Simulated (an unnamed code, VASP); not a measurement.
# Li16O7 (V_O) in two plane-wave programs, part 2 of 2

Aim: how closely do two programs agree when they are given the same cell, functional and k mesh? The cell is taken from a series of runs on this material, whose earlier steps may have relaxed, scaled, displaced or heated it; both programs get it as it stands.

VASP 6.6.1 and the unnamed code.

So far: The structure; VASP: single point, PBE0.

**3. The unnamed code: single point, PBE0**

Level of this step: the unnamed code beside VASP: Kohn-Sham DFT, plane waves, PBE0 (unnamed code).

The unnamed code runs on its default PAW (the set named soft_2) files.

The same cell, functional, mesh and smearing now go to the unnamed code.

File input.yaml:

```yaml
crystal:
  checkpoint: "../q0.relax.run"
  host: checkpoint
basis:
  ecutwfc: 420
  xc_grid: 2
hamiltonian:
  xc: pbe0
kpoints:
  mp_grid: { grid: [1, 1, 1] }
scf:
  occupations: { method: fermi_dirac, width: 0.01 }
  max_iter: 60
output:
  forces: true
  charged_corrections:
    epsilon: 2.94
    static_epsilon: 7.46
    defect_position: [0.5, 0.5, 0.5]
  eigenvalues: true
  eigenstates: { localisation: true }
  populations: true
checkpoint:
  read: "../q0.relax.run"
  write: "../q0.hyb.run"
  compress: false
  write_wavefunctions: false
  write_every: 100000
```

Run with:

```sh
$ dft run input.yaml --threads 4 --pin off --max-ram 9420MiB --backend cpu --events-out ev --progress --plain --runs-dir out
```

Numbers of over 12 decimals in the logs are rounded to 6 here.

Log:

```text
Warning: checkpoint.read: hamiltonian.xc differs: saved pbesol, current pbe0; the SCF iterates under this deck's functional from the saved state
crystal.checkpoint: the structure is that of <dir>, a `relax` run, at its step 4: its result, under pbesol at a charge of 0 e; 23 atoms read, 0 with a starting moment; this deck's functional is pbe0; crystal.structure_sha256 for this input is
Engine: dft, aarch64-unknown-linux-gnu
Pseudopotentials: kind: paw
Pseudopotential: Li, paw, valence charge 3, recommended cutoff 420 eV (normal), Li.paw
Pseudopotential: O, paw, valence charge 6, recommended cutoff 420 eV (normal), O.paw
Functional definition: PBE0
  parameter a = 0.25
  parameter kappa = 0.804
  parameter beta = 0.066725
  exchange = (1 - a)*pbe_x(kappa = kappa, mu = beta*pi^2/3) + a*exact_x
  correlation = pbe_c(beta = beta)
Crystal: 23 atoms, lattice volume = 192.140 Å³
Basis set: ecut = 420 eV, 3719 PW (Γ), exchange–correlation on 90×90×90 points (8 copies of the dense FFT grid, shifted against one another)
Bands: 68, of which v1, the nominal top of the filled ones, is band 45 counted from 1 (44 counted from 0)
Symmetry: 1 space group operations
Space group: P1 (ITA 1), of the structure as read, at distance tolerance 5.8e-5 Å
k-points: 1
Non-local potential: Li, projectors of the file, l = 0: 3, l = 1: 2, l = 2: 1
Non-local potential: O, projectors of the file, l = 0: 2, l = 1: 2, l = 2: 1
PAW form: soft (Blöchl's): semilocal exchange-correlation on the pseudo side does not see the compensation charge
PAW frozen core: O, regenerated for the run's functional, and the local potential with it (the file was generated under x = pbe(κ = 0.804, μ = 0.219515), c = pbe(β = 0.066725))
PAW one-centre angular grid: Li, 110 points (default); XC on 64 Gauss nodes
PAW one-centre angular grid: O, 110 points (default); XC on 64 Gauss nodes
Initial density: read from a saved state, or passed on in memory by an earlier SCF of this step, an earlier step, the calling program or the single point that the run made first
Initial wavefunctions: pseudopotential atomic-orbital guess
Functional: x = pbe(κ = 0.804, μ = 0.219515), c = pbe(β = 0.066725), warm-up for x = 0.75 pbe(κ = 0.804, μ = 0.219515) + 0.25 exact, c = pbe(β = 0.066725)
iter 1 solved again at ethr=2.17e-4 eV; its pass at ethr=1.00e-1 eV (dr2=1.95e-1 eV) is discarded
SCF iter   1: F=—  HF=-7266.195145 eV  |F-HF|=—  |Δ(HF+E_count)|=         —  Δρ=1.13e-2  dr2=1.99e-1  ethr=2.17e-4  ⟨swp⟩=4.0  Hψ=435  notcnv=0
preconditioner: auto → none  [insulator: Δε(μ)=2.862 eV  Ē_g=14.583 eV  σ=0.010 eV  W_gap=1.00  n_scr=58 (ndim 8)  ℏωp=20.4 eV  f_vac=0.000  D(μ)=0.00/eV (n_scr^D=0)]
iter 2 solved again at ethr=2.20e-6 eV; its pass at ethr=2.17e-4 eV (dr2=1.98e-3 eV) is discarded
SCF iter   2: F=—  HF=-7266.134220 eV  |F-HF|=—  |Δ(HF+E_count)|=   6.09e-2  Δρ=1.61e-3  dr2=1.95e-3  ethr=2.20e-6  ⟨swp⟩=7.0  Hψ=343  notcnv=0
SCF iter   3: F=-7266.131788 eV  HF=-7266.132183 eV  |F-HF|=3.94e-4  |Δ(HF+E_count)|=   2.04e-3  Δρ=5.77e-4  dr2=3.73e-4  ethr=2.17e-6  ⟨swp⟩=3.0  Hψ=148  notcnv=0
SCF 1 stopped early in 3 iterations: F = -7266.131788 eV  dr2 = 3.73e-4
  greatest PAW one-centre occupation: 1.000 electrons in one spin orbital (limit 2), on the Li atom at site 3 (counted from 0), in its partial waves of l = 0
Initial density: handed on by an earlier stage of this run
Initial wavefunctions: those handed on with the density
Functional: x = 0.75 pbe(κ = 0.804, μ = 0.219515) + 0.25 exact, c = pbe(β = 0.066725)
Exchange kernel: α = 0.2500, full range, Wigner–Seitz truncation, v(0) = 1154.3128 eV·Å³, q-mesh 1×1×1, nearest image of the exchange supercell L = 6.48 Å, pair-density grid 27×27×27, without the augmentation charges, whose exchange is taken in its separable form (sized by the pseudopotential files, 36×36×36 at the most)
Frozen-core exchange: fock
SCF iter   1: F=—  HF=-7267.476294 eV  |F-HF|=—  |Δ(HF+E_count)|=         —  Δρ=5.92e-3  dr2=5.79e-2  ethr=4.15e-6  ⟨swp⟩=5.0  Hψ=295  notcnv=0
preconditioner: auto → none  [insulator: Δε(μ)=4.431 eV  Ē_g=17.563 eV  σ=0.010 eV  W_gap=1.00  n_scr=58 (ndim 8)  ℏωp=20.4 eV  f_vac=0.000  D(μ)=0.00/eV (n_scr^D=0)]
SCF iter   2: F=—  HF=-7267.457223 eV  |F-HF|=—  |Δ(HF+E_count)|=   1.91e-2  Δρ=2.70e-3  dr2=1.12e-2  ethr=4.15e-6  ⟨swp⟩=3.0  Hψ=188  notcnv=0
SCF iter   3: F=—  HF=-7267.479895 eV  |F-HF|=—  |Δ(HF+E_count)|=   2.27e-2  Δρ=6.44e-4  dr2=1.07e-3  ethr=4.15e-6  ⟨swp⟩=3.0  Hψ=180  notcnv=0
SCF iter   4: F=—  HF=-7267.479683 eV  |F-HF|=—  |Δ(HF+E_count)|=   2.12e-4  Δρ=2.00e-4  dr2=1.22e-4  ethr=9.27e-7  ⟨swp⟩=3.0  Hψ=128  notcnv=0
SCF iter   5: F=—  HF=-7267.479994 eV  |F-HF|=—  |Δ(HF+E_count)|=   3.12e-4  Δρ=1.26e-4  dr2=3.71e-5  ethr=6.83e-8  ⟨swp⟩=4.0  Hψ=146  notcnv=0
SCF iter   6: F=-7267.479973 eV  HF=-7267.479988 eV  |F-HF|=1.48e-5  |Δ(HF+E_count)|=   6.06e-6  Δρ=3.58e-5  dr2=6.28e-6  ethr=3.44e-8  ⟨swp⟩=3.0  Hψ=114  notcnv=0
SCF 2 stopped early in 6 iterations: F = -7267.479973 eV  dr2 = 6.28e-6
  Residual-converged pass: ⟨swp⟩=4.0  Hψ=160  notcnv=0  max |occ|·‖R‖ = 6.4e-6 eV (tolerance 6.7e-6 eV)  dr2=6.17e-6  dr2_onsite=1.59e-7  max |Δocc| = 0.0e0
  greatest PAW one-centre occupation: 1.000 electrons in one spin orbital (limit 2), on the Li atom at site 1 (counted from 0), in its partial waves of l = 0
hybrid outer 1: dexx = +2.820e-2 eV, tail = 3.90e-5 eV
Exchange kernel: α = 0.2500, full range, Wigner–Seitz truncation, v(0) = 1154.3128 eV·Å³, q-mesh 1×1×1, nearest image of the exchange supercell L = 6.48 Å, pair-density grid 27×27×27, without the augmentation charges, whose exchange is taken in its separable form (sized by the pseudopotential files, 36×36×36 at the most)
Frozen-core exchange: fock
SCF iter   1: F=—  HF=-7267.479970 eV  |F-HF|=—  |Δ(HF+E_count)|=         —  Δρ=4.70e-5  dr2=3.97e-6  ethr=2.16e-7  ⟨swp⟩=4.0  Hψ=175  notcnv=0
preconditioner: auto → none  [insulator: Δε(μ)=4.489 eV  Ē_g=17.509 eV  σ=0.010 eV  W_gap=1.00  n_scr=58 (ndim 8)  ℏωp=20.4 eV  f_vac=0.000  D(μ)=0.00/eV (n_scr^D=0)]
SCF iter   2: F=—  HF=-7267.479969 eV  |F-HF|=—  |Δ(HF+E_count)|=   8.31e-7  Δρ=1.54e-5  dr2=3.89e-7  ethr=4.06e-9  ⟨swp⟩=3.0  Hψ=132  notcnv=0
SCF iter   3: F=—  HF=-7267.479970 eV  |F-HF|=—  |Δ(HF+E_count)|=   8.94e-7  Δρ=7.65e-6  dr2=1.49e-7  ethr=1.92e-10  ⟨swp⟩=4.0  Hψ=146  notcnv=0
SCF iter   4: F=—  HF=-7267.479970 eV  |F-HF|=—  |Δ(HF+E_count)|=   2.33e-8  Δρ=2.54e-6  dr2=1.92e-8  ethr=1.23e-10  ⟨swp⟩=3.0  Hψ=124  notcnv=0
SCF iter   5: F=-7267.479970 eV  HF=-7267.479970 eV  |F-HF|=5.72e-9  |Δ(HF+E_count)|=   5.61e-8  Δρ=1.73e-6  dr2=8.77e-9  ethr=5.25e-12  ⟨swp⟩=4.0  Hψ=193  notcnv=0
SCF 3 converged in 5 iterations: F = -7267.479970 eV  dr2 = 8.77e-9
  Residual-converged pass: ⟨swp⟩=3.0  Hψ=104  notcnv=0  max |occ|·‖R‖ = 1.4e-6 eV (tolerance 1.5e-6 eV)  dr2=8.78e-9  dr2_onsite=2.86e-10  max |Δocc| = 0.0e0
  greatest PAW one-centre occupation: 1.000 electrons in one spin orbital (limit 2), on the Li atom at site 15 (counted from 0), in its partial waves of l = 0
hybrid outer 2: dexx = +1.170e-6 eV, tail = 2.29e-8 eV, Δε = 2.10e-3 eV (about 6.19e-5 eV left of the loop's levels), ΔF = 9.05e-4 eV/Å (tail 1.25e-4)
WARN: the filled states extend beyond the cell (their overlap across the Brillouin zone is 0.333, against 0 in a metal and nearly 1 for localised states). With one k-point a hybrid's gap, moments and forces can then be wrong. Use a denser k-mesh, or a larger cell for a defect
hybrid SCF converged: 2 outer / 11 inner (+3 warm-up), last move |dexx| = 1.17e-6 eV, tail = 2.29e-8 eV
Stability not checked: this state was not tested for a lower state beside it, because the functional holds exact exchange (a hybrid, or Hartree-Fock), whose exchange loop this test does not read (fock_operator; see scf.lower_state_search)
Free energy (F): -7267.479970 eV
Frozen-core exchange: fock
Harris-Foulkes:  -7267.479970 eV  (|F-HF|=5.72e-9)
Internal energy: -7267.479970 eV  (E = F + TS)
E sigma→0 (E₀):  -7267.479970 eV
Fermi energy:    6.102757 eV
--- Per-component energies (eV) ---
  E_band       = -1636.108473
  E_kinetic    = 1624.735670
  E_local      = -4545.698567  (includes V_loc(G=0)·N_el)
  E_nonlocal   = -198.972996
  E_hartree    = 1552.048970
  E_xc         = -547.155427
  E_vxc        = -700.607119  (∫ρ·V_xc dr)
  E_exx        = -360.068305  (= α·E_x^exact, valence–valence)
  E_paw        = -1248.299993  (= ΣΔE_a)
  E_vpaw       = -199.548288  (= ΣTr[D̂ρ^β])
  E_aug_tail   = 0.017742  (compensation charges beyond the density's cutoff)
  E_ewald      = -3543.909864
  E_core_change = -0.177198  (= ΣΔE_core)
  E_smearing   = -0.000000  (= −TS)
  E_closure    = -0.000001  (closes the sum)
  Σ components = -7267.479970   (vs F -7267.479970, Δ=0.00e0)
--- Forces (eV/Å), atoms counted from 1 ---
  atom   1  Li     0.02736775     0.02755044     0.02722960
  atom   2  Li    -0.01519828    -0.01313110    -0.01399401
  atom   3  O     -0.00004607     0.00036901    -0.00059295
  atom   4  Li    -0.02726279    -0.02800184     0.02751857
  atom   5  Li     0.01362041     0.01348599    -0.01360187
  atom   6  O     -0.00017593    -0.00011261    -0.00012615
  atom   7  Li    -0.02668108     0.02792647    -0.02751328
  atom   8  Li     0.01526239    -0.01299657     0.01389775
  atom   9  O      0.00009026    -0.00057990    -0.00014480
  atom  10  Li     0.01348986    -0.01483278    -0.01383647
  atom  11  Li    -0.02813444     0.02704875     0.02681959
  atom  12  O     -0.00101227     0.00042260    -0.00085255
  atom  13  Li     0.02741212    -0.02738246    -0.02742129
  atom  14  Li    -0.01428330     0.01356467     0.01377747
  atom  15  O      0.00068167    -0.00002077     0.00080837
  atom  16  Li    -0.01311958     0.01405602    -0.01386252
  atom  17  Li     0.02727256    -0.02671325     0.02777342
  atom  18  O      0.00020078    -0.00033944     0.00043206
  atom  19  Li    -0.01361118    -0.01451127     0.01400970
  atom  20  Li     0.02869194     0.02723682    -0.02721106
  atom  21  O     -0.00012355    -0.00031485     0.00010255
  atom  22  Li     0.01321165     0.01423516     0.01388677
  atom  23  Li    -0.02767477    -0.02697650    -0.02709564
  max |Σ_I F_I| component: 2.19e-5 eV/Å
--- Band table (eV) ---
  k-point 0: bands = [... 41 lower, 0.8849, 0.8850, 0.8850, 3.8585, 8.3470, 8.7275, 8.7276, 11.1619, ... 19 higher]
--- Löwdin populations: 23 sites ---
  site symbol       q [e]
     0     Li      2.3101
     1     Li      2.2284
     2      O      7.4101
     3     Li      2.3101
     4     Li      2.2284
     5      O      7.4065
     6     Li      2.3101
     7     Li      2.2284
     8      O      7.4065
     9     Li      2.2284
    10     Li      2.3102
    11      O      7.4065
    12     Li      2.3101
    13     Li      2.2284
    14      O      7.4065
    15     Li      2.2284
    16     Li      2.3102
    17      O      7.4065
    18     Li      2.2284
    19     Li      2.3101
    20      O      7.4065
    21     Li      2.2284
    22     Li      2.3102
  spilling = 0.020476 (of n_electrons = 90.000000)
```

The job ended after 3.7 s (4 threads of Arm Neoverse V1, shared host; peak memory 0.46 GiB).

**4. Differences**

Known differences besides the potentials themselves: exact exchange at q = 0 is treated differently, which shows on coarse meshes; VASP keeps PBE cores, the unnamed code makes them for the functional; the cutoff is 420 eV in the unnamed code and 650 eV in VASP (PREC = Accurate, projectors in real space); VASP takes a coarser grid for exact exchange (PRECFOCK = Fast). Total energies have different zeros and are not compared.

The two programs side by side:

| quantity | unnamed code | VASP | difference |
| --- | --- | --- | --- |
| gap on the k mesh (eV) | 4.489 | 4.731 | -0.243 |

The largest component of a force difference here is 12 meV/Å. A gap on the mesh is an upper bound, since the band edges may lie between its points.

**5. Results**

- difference in gap on the k mesh (single point, PBE0): -0.24 eV

In words: The difference in gap on the k mesh is -0.24 eV (single point, PBE0), beyond the 0.08 eV picked in this series as the mark of a large difference. What causes the difference of the single point, PBE0 pair stays open here. Such differences can come from data sets, numerical settings and the points named under the comparisons, not from the functional's error against experiment.

[Lines on the potential files, build, host, timing and source positions are cut from VASP's logs without a mark.]

[Logs are printed without paths, hosts, clocks, repeated set-up lines and the standing remarks that a program may print on its own settings, such as how far it seeks lower states.]

[Hosts, paths, dates, database ids (printed as entryN), source tags and the programs' standing remarks are cut or masked in the printed files.]

[VASP runs that did not converge can be left out without a line of their own.]
